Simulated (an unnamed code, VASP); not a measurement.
# Cross-check of TiO2 (Rutile) between VASP and the unnamed code, part 3 of 3

One calculation is typed for both programs; each brings its own data sets. How far apart do they land? The cell is taken from a series of runs on this material, whose earlier steps may have relaxed, scaled, displaced or heated it; both programs get it as it stands.

VASP 6.6.1 and the unnamed code.

So far: Starting point; VASP: zone-centre phonons, PBE.

## 3. The unnamed code: zone-centre phonons, PBE

Level of this step: the unnamed code beside VASP: Kohn-Sham DFT, plane waves, PBE (unnamed code).

The unnamed code runs on its PAW soft_1 files.

The same cell, functional and mesh now go to the unnamed code, which takes its cutoff from its data sets.

File input.yaml:

```yaml
crystal:
  lattice:
    - [4.4525050572, 0.0, 0.0]
    - [0.0, 4.4525050572, 0.0]
    - [0.0, 0.0, 2.9011015543]
  atoms:
    - { symbol: O, position: [0.3021667436, 0.3021667436, 0.0] }
    - { symbol: O, position: [0.1978332564, 0.8021667436, 0.5] }
    - { symbol: O, position: [0.6978332564, 0.6978332564, 0.0] }
    - { symbol: O, position: [0.8021667436, 0.1978332564, 0.5] }
    - { symbol: Ti, position: [0.0, 0.0, 0.0] }
    - { symbol: Ti, position: [0.5, 0.5, 0.5] }
kpoints:
  mp_grid: { grid: [8, 8, 12] }
hamiltonian:
  xc: pbe
  pseudopotentials: { kind: paw, paw: { folder: soft_1 } }
scf:
  occupations: { method: fixed }
output:
  eigenvalues: true
phonons:
  method: dfpt
  dielectric: true
  rigid_motions: translations
```

On the command line:

```sh
$ dft run input.yaml --threads 4 --pin off --max-ram 16384MiB --backend cpu --events-out ev --progress --plain --runs-dir out
```

Numbers of over 12 decimals in the logs are rounded to 6 here.

Output:

```text
Engine: dft, x86_64-unknown-linux-gnu
Pseudopotentials: kind: paw
Pseudopotential: O, paw, valence charge 6, recommended cutoff 420 eV (normal), soft_1/O.paw
Pseudopotential: Ti, paw, valence charge 12, recommended cutoff 420 eV (normal), soft_1/Ti.paw
Functional definition: PBE
  parameter kappa = 0.804
  parameter beta = 0.066725
  exchange = pbe_x(kappa = kappa, mu = beta*pi^2/3)
  correlation = pbe_c(beta = beta)
Crystal: 6 atoms, lattice volume = 57.514 Å³
Basis set: ecut = 420 eV, 1153 PW (Γ), exchange–correlation on 60×60×40 points (8 copies of the dense FFT grid, shifted against one another)
Bands: 30, of which v1, the nominal top of the filled ones, is band 24 counted from 1 (23 counted from 0)
Symmetry: 16 space group operations
k-points: 388 of 768 (irreducible under 1 space group operation, time reversal used)
Non-local potential: O, projectors of the file, l = 0: 2, l = 1: 2, l = 2: 1
Non-local potential: Ti, projectors of the file, l = 0: 3, l = 1: 2, l = 2: 3, l = 3: 1
PAW form: soft (Blöchl's): semilocal exchange-correlation on the pseudo side does not see the compensation charge
PAW one-centre angular grid: O, 110 points (default); XC on 64 Gauss nodes
PAW one-centre angular grid: Ti, 590 points (default); XC on 64 Gauss nodes
Initial density: superposition of atomic densities (chi_scale 0.1, normalization cell, long waves kept (reshape's long-wave potential 0.00 eV rms))
Initial wavefunctions: pseudopotential atomic-orbital guess
Functional: x = pbe(κ = 0.804, μ = 0.219515), c = pbe(β = 0.066725)
SCF iter   1: F=—  HF=-7277.272356 eV  |F-HF|=—  |Δ(HF+E_count)|=         —  Δρ=7.83e-2  dr2=3.29e0  ethr=3.10e-3  ⟨swp⟩=3.9  Hψ=36885  notcnv=0  defer=827
preconditioner: auto → Resta (q_TF=auto, 2.647 Å⁻¹)  ε∞=8.3  [insulator: Δε(μ)=2.345 eV  Ē_g=10.264 eV  n_scr=18 (ndim 8)  ℏωp=27.7 eV  f_vac=0.000  ε∞_Penn≈8.3]
SCF iter   2: F=—  HF=-7276.890806 eV  |F-HF|=—  |Δ(HF+E_count)|=   3.82e-1  Δρ=4.12e-2  dr2=7.93e-1  ethr=3.10e-3  ⟨swp⟩=2.0  Hψ=22137  notcnv=0  defer=567
SCF iter   3: F=—  HF=-7276.823655 eV  |F-HF|=—  |Δ(HF+E_count)|=   6.72e-2  Δρ=2.35e-2  dr2=3.20e-1  ethr=1.65e-3  ⟨swp⟩=2.0  Hψ=17427  notcnv=0  defer=579
SCF iter   4: F=—  HF=-7276.808694 eV  |F-HF|=—  |Δ(HF+E_count)|=   1.50e-2  Δρ=5.29e-3  dr2=1.46e-2  ethr=6.66e-4  ⟨swp⟩=2.0  Hψ=18551  notcnv=0  defer=1163
SCF iter   5: F=—  HF=-7276.815566 eV  |F-HF|=—  |Δ(HF+E_count)|=   6.87e-3  Δρ=1.59e-3  dr2=1.46e-3  ethr=3.05e-5  ⟨swp⟩=2.1  Hψ=18052  notcnv=0  defer=1552
SCF iter   6: F=—  HF=-7276.816673 eV  |F-HF|=—  |Δ(HF+E_count)|=   1.11e-3  Δρ=2.68e-4  dr2=2.93e-5  ethr=3.04e-6  ⟨swp⟩=2.0  Hψ=17303  notcnv=0  defer=1552
SCF iter   7: F=—  HF=-7276.816713 eV  |F-HF|=—  |Δ(HF+E_count)|=   4.05e-5  Δρ=5.49e-5  dr2=1.56e-6  ethr=6.11e-8  ⟨swp⟩=2.0  Hψ=17281  notcnv=0  defer=567
SCF iter   8: F=—  HF=-7276.816714 eV  |F-HF|=—  |Δ(HF+E_count)|=   6.20e-7  Δρ=9.99e-6  dr2=4.47e-8  ethr=3.25e-9  ⟨swp⟩=2.3  Hψ=18355  notcnv=0  defer=567
SCF iter   9: F=—  HF=-7276.816714 eV  |F-HF|=—  |Δ(HF+E_count)|=   3.26e-8  Δρ=2.75e-6  dr2=3.59e-9  ethr=9.32e-11  ⟨swp⟩=2.2  Hψ=16652  notcnv=0  defer=567
SCF iter  10: F=-7276.816714 eV  HF=-7276.816714 eV  |F-HF|=3.64e-11  |Δ(HF+E_count)|=  5.56e-10  Δρ=4.34e-7  dr2=8.92e-11  ethr=1.00e-12  ⟨swp⟩=9.0  Hψ=69443  notcnv=0
SCF 1 converged in 10 iterations: F = -7276.816714 eV  dr2 = 8.92e-11
  greatest PAW one-centre occupation: 0.999 electrons in one spin orbital (limit 2), on the Ti atom at site 5 (counted from 0), in its partial waves of l = 0
DFPT response loops at Γ: preconditioner auto → Resta (q_TF=auto, 2.647 Å⁻¹)  ε∞=5.5 (no band partly filled); β = 1.00, the filter's whole step (`scf.mixing.beta` (0.50) is not read by the response loops at its default; to damp them type it under 1.00, their step now; it binds the ground state too); Broyden in place of MSR1
── the response to a field inside a basis, on 8×8×12 k-points: an SCF that follows is theirs, and a resumed run solves both again ──
Bands: 25, of which v1, the nominal top of the filled ones, is band 24 counted from 1 (23 counted from 0)
k-points: 60 of 768
Initial density: handed on by an earlier stage of this run
Initial wavefunctions: pseudopotential atomic-orbital guess (no wavefunctions were taken with the density)
Eigensolver: Dense (60 Hₖ)
SCF iter   1: F=—  HF=-7276.802118 eV  |F-HF|=—  |Δ(HF+E_count)|=         —  Δρ=3.50e-4  dr2=1.21e-5  ethr=1.00e-1
preconditioner: auto → Resta (q_TF=auto, 2.647 Å⁻¹)  ε∞=10.2  [insulator: Δε(μ)=2.128 eV  Ē_g=9.112 eV  n_scr=18 (ndim 8)  ℏωp=27.7 eV  f_vac=0.003  ε∞_Penn≈10.2]
SCF iter   2: F=—  HF=-7276.802126 eV  |F-HF|=—  |Δ(HF+E_count)|=   7.70e-6  Δρ=1.83e-4  dr2=7.74e-6  ethr=2.52e-8
SCF iter   3: F=—  HF=-7276.802128 eV  |F-HF|=—  |Δ(HF+E_count)|=   2.65e-6  Δρ=8.21e-5  dr2=9.28e-7  ethr=1.61e-8
SCF iter   4: F=-7276.802129 eV  HF=-7276.802129 eV  |F-HF|=3.48e-9  |Δ(HF+E_count)|=   4.04e-7  Δρ=9.46e-6  dr2=4.61e-8  ethr=1.93e-9
SCF 1 converged in 4 iterations: F = -7276.802129 eV  dr2 = 4.61e-8
DFPT response loops at Γ: preconditioner auto → Resta (q_TF=auto, 2.647 Å⁻¹)  ε∞=5.3 (no band partly filled); β = 1.00, the filter's whole step (`scf.mixing.beta` (0.50) is not read by the response loops at its default; to damp them type it under 1.00, their step now; it binds the ground state too); Broyden in place of MSR1
SCF converged after 10 iterations
Free energy (F): -7276.816714 eV
Harris-Foulkes:  -7276.816714 eV  (|F-HF|=3.64e-11)
Internal energy: -7276.816714 eV  (E = F + TS)
E sigma→0 (E₀):  -7276.816714 eV
Fermi energy:    10.377813 eV
--- Per-component energies (eV) ---
  E_band       = -336.896357
  E_kinetic    = 1244.934429
  E_local      = -3045.147691  (includes V_loc(G=0)·N_el)
  E_nonlocal   = 325.541574
  E_hartree    = 1158.745461
  E_xc         = -523.612518
  E_vxc        = -663.035453  (∫ρ·V_xc dr)
  E_paw        = -2732.870539  (= ΣΔE_a)
  E_vpaw       = -516.683411  (= ΣTr[D̂ρ^β])
  E_aug_tail   = 0.003038  (compensation charges beyond the density's cutoff)
  E_ewald      = -3704.410468
  E_smearing   = -0.000000  (= −TS)
  E_closure    = -0.000000  (closes the sum)
  Σ components = -7276.816714   (vs F -7276.816714, Δ=0.00e0)
--- Band table (eV; the first three rows and the last of 388) ---
  k-point 0: bands = [... 20 lower, 9.6188, 9.8908, 9.8908, 10.3778, 12.3659, 12.6783, 12.9132, 13.0651, ... 2 higher]
  k-point 1: bands = [... 20 lower, 9.2956, 9.7352, 9.7352, 10.3255, 12.5754, 12.7588, 12.8734, 13.1692, ... 2 higher]
  k-point 2: bands = [... 20 lower, 8.5738, 9.3267, 9.3267, 10.1317, 12.8076, 12.9326, 13.0063, 13.4367, ... 2 higher]
  k-point 387: bands = [... 20 lower, 8.8488, 8.8488, 9.7070, 9.7070, 13.2409, 13.2409, 13.8426, 13.8426, ... 2 higher]
--- Phonons (Γ-DFPT): 4 representative perturbations + reference, on 388 of 768 k-points (Σ response iterations 13) ---
  k mesh reduced under 1 symmetry operation, with k and −k counted as one. Each operation leaves every solved perturbation unchanged. A smaller set is not considered because the run solves the response to a homogeneous field
  ASR residual: 1.288e-4 → 0.000e0 eV/Å²; symmetrization residual: 5.065e-6 eV/Å²
  ASR residual per site (eV/Å²): 1.29e-4 1.29e-4 1.29e-4 1.29e-4 6.12e-5 6.12e-5
  Γ frequencies (cm⁻¹): -60.17 0.00 0.00 0.00 116.77 164.93 164.93 240.39 432.31 446.44 446.44 465.00 509.26 509.26 525.02 525.02 682.00 902.01
  ε∞ (high-frequency dielectric tensor):
        7.413536     0.000000     0.000000
        0.000000     7.413536     0.000000
        0.000000     0.000000     8.327987
  softest optical mode at Γ: -60.17 cm⁻¹; the repairs (sum rule, projections) moved no ω² at Γ by more than (2.05 cm⁻¹)²
  Born effective charges Z* (e; rows j = field, columns β = displacement):
    site 0:
        -3.25740   -1.87693    0.00000
        -1.87693   -3.25740    0.00000
         0.00000    0.00000   -3.72158
    site 1:
        -3.25740    1.87693    0.00000
         1.87693   -3.25740    0.00000
         0.00000    0.00000   -3.72158
    site 2:
        -3.25740   -1.87693    0.00000
        -1.87693   -3.25740    0.00000
         0.00000    0.00000   -3.72158
    site 3:
        -3.25740    1.87693    0.00000
         1.87693   -3.25740    0.00000
         0.00000    0.00000   -3.72158
    site 4:
         6.51480    1.02548    0.00000
         1.02548    6.51480    0.00000
         0.00000    0.00000    7.44316
    site 5:
         6.51480   -1.02548    0.00000
        -1.02548    6.51480    0.00000
         0.00000    0.00000    7.44316
  Z* charge neutrality: 1.837e-3 e pre-enforcement
  solved inside a basis spanned on kpoints, on 8×8×12 k-points, its susceptibility summed on 10×10×16: ε∞ is read to err by 2.6e-2, Z* by 2.5e-2 e (field_mesh: kpoints solves on kpoints); Z* is corrected for what the basis lacks
  optical modes at Γ without the LO–TO term, one row a degenerate level:
      ω (cm⁻¹)  modes    IR ((D/Å)²/amu)
        -60.17      1             0.0000
        116.77      1             0.0000
        164.93      2           126.5245
[...]
optical modes at Γ + LO–TO along q̂ = [1.0000, 0.0000, 0.0000]:
      ω (cm⁻¹)  modes    IR ((D/Å)²/amu)
[...]
optical modes at Γ + LO–TO along q̂ = [0.0000, 1.0000, 0.0000]:
      ω (cm⁻¹)  modes    IR ((D/Å)²/amu)
[...]
optical modes at Γ + LO–TO along q̂ = [0.0000, 0.0000, 1.0000]:
      ω (cm⁻¹)  modes    IR ((D/Å)²/amu)
[...]
432.31      1             0.0000
        446.44      2            25.6392
        465.00      1             0.0000
        509.26      2             0.0000
        525.02      2            94.7353
        682.00      1             0.0000
        807.05      1           133.2921
        902.01      1             0.0000
```

It took 53 s on 4 threads of AMD EPYC 9R45 (Zen 5), shared host; peak memory 3.1 GiB.

The column dr2 measures how far the density is from self-consistency, as an energy; F and HF (Harris–Foulkes) agree once it is small.

## 4. Differences

Known differences besides the potentials themselves: fixed occupations in the unnamed code, narrow Gaussian smearing in VASP; VASP's response is taken on the typed mesh, the unnamed code refines its own for the field response alone; the cutoff is 420 eV in the unnamed code and 600 eV in VASP. Total energies have different zeros and are not compared.

Compared:

```tsv
quantity	unnamed code	VASP	difference
ε∞ xx	7.41	7.46	-0.67 %
ε∞ yy	7.41	7.46	-0.67 %
ε∞ zz	8.33	8.39	-0.78 %
Born charge of O1 (mean of the diagonal) (e)	-3.41	-3.42	+0.01
Born charge of Ti5 (mean of the diagonal) (e)	6.82	6.85	-0.02
optical mode 1 (imaginary, printed as negative) (cm⁻¹)	-60.2	-67.5	+7.3
optical mode 2 (cm⁻¹)	116.8	119.7	-2.47 %
optical mode 3 to 4 (cm⁻¹)	164.9	169.5	-2.69 %
optical mode 5 (cm⁻¹)	240.4	247.2	-2.74 %
optical mode 6 (cm⁻¹)	432.3	431.7	+0.13 %
optical mode 7 to 8 (cm⁻¹)	446.4	450.7	-0.95 %
optical mode 9 (cm⁻¹)	465.0	469.3	-0.93 %
optical mode 10 to 11 (cm⁻¹)	509.3	511.2	-0.38 %
optical mode 12 to 13 (cm⁻¹)	525.0	530.3	-0.99 %
optical mode 14 (cm⁻¹)	682.0	685.9	-0.57 %
optical mode 15 (cm⁻¹)	902.0	901.8	+0.03 %
```

Modes are paired by rising frequency, not by their patterns, so a pair may set unlike modes beside each other; they are those without the splitting of longitudinal modes.

## 5. Results

| Quantity | Value |
| --- | --- |
| r.m.s. difference of the optical zone-centre modes, each program's sorted by frequency (zone-centre phonons, PBE) | 4.3 cm⁻¹ |
| difference in optical mode 5 (zone-centre phonons, PBE) | -2.7 % |

In words: The r.m.s. difference of the optical zone-centre modes, each program's sorted by frequency is 4.3 cm⁻¹ (zone-centre phonons, PBE). Among the rows given in per cent, the largest difference of the zone-centre phonons, PBE pair is in optical mode 5, -2.7 %. Such differences can come from data sets, numerical settings and the points named under the comparisons, not from the functional's error against experiment.

[Lines on the potential files, build, host, timing and source positions are cut from VASP's logs without a mark.]

[Logs are printed without paths, hosts, clocks, repeated set-up lines and the standing remarks that a program may print on its own settings, such as how far it seeks lower states.]

[Hosts, paths, dates, database ids (printed as entryN), source tags and the programs' standing remarks are cut or masked in the printed files.]

[VASP runs that did not converge can be left out without a line of their own.]
